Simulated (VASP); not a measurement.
Input of a VASP 6.6.1 run:

Contents of POSCAR:

```
DyAs
1.0
    0.0000000000      2.8900000000      2.8900000000
    2.8900000000      0.0000000000      2.8900000000
    2.8900000000      2.8900000000      0.0000000000
Dy As
1 1
Direct
    0.0000000000      0.0000000000      0.0000000000
    0.5000000000      0.5000000000      0.5000000000
```

INCAR.step1

```
PREC = Accurate
ENCUT = 600
EDIFF = 1E-8
ISMEAR = 0
SIGMA = 0.05
LREAL = F
LASPH = T
NELM = 100
ALGO = Normal
ISIF = 3
LWAVE = F
LCHARG = F
ISPIN = 2
MAGMOM = 5 0
LORBIT = 11
LMAXMIX = 6
METAGGA = R2SCAN
LMIXTAU = T
IBRION = 2
NSW = 40
EDIFFG = -0.002
```

The input INCAR.step2:

```
PREC = Accurate
ENCUT = 600
EDIFF = 1E-8
ISMEAR = 0
SIGMA = 0.05
LREAL = F
LASPH = T
NELM = 100
ALGO = Normal
ISIF = 2
LWAVE = F
LCHARG = F
ISPIN = 2
MAGMOM = 5 0
LORBIT = 11
LMAXMIX = 6
METAGGA = R2SCAN
LMIXTAU = T
IBRION = 6
NFREE = 2
POTIM = 0.015
NSW = 1
```

File KPOINTS:

```
Automatic mesh
0
Gamma
  6 6 6
```

Potentials or basis: VASP PAW PBE potentials, release 64 (Dy, As).

Launch:

```bash
$ cat potpaw_PBE.64/Dy/POTCAR potpaw_PBE.64/As/POTCAR > POTCAR
$ cp INCAR.step1 INCAR
$ mpirun -np 1 vasp_std > vasp.out
$ cp CONTCAR POSCAR
$ cp INCAR.step2 INCAR
$ mpirun -np 1 vasp_std > vasp.out
```

Question: What does it give for the highest phonon frequency at Γ, LO-TO splitting left out?

Answer: 162 cm⁻¹.

Question: What does it give for the net moment?

Answer: 4.86 μB per cell.

Phonon frequencies in cm⁻¹ (negative: imaginary):
| q point | frequencies |
| --- | --- |
| (0.000, 0.000, 0.000) | 0 0 0 162 162 162 |

Caveat: the magnetic or orbital state may not be the lowest. The state reached can hang on the start; a lower one may exist.

Cost: the r2SCAN phonon run behind this took 33 min on one MPI rank of Intel Xeon Platinum 8488C (Sapphire Rapids). The host was shared with other jobs, which can slow a run.
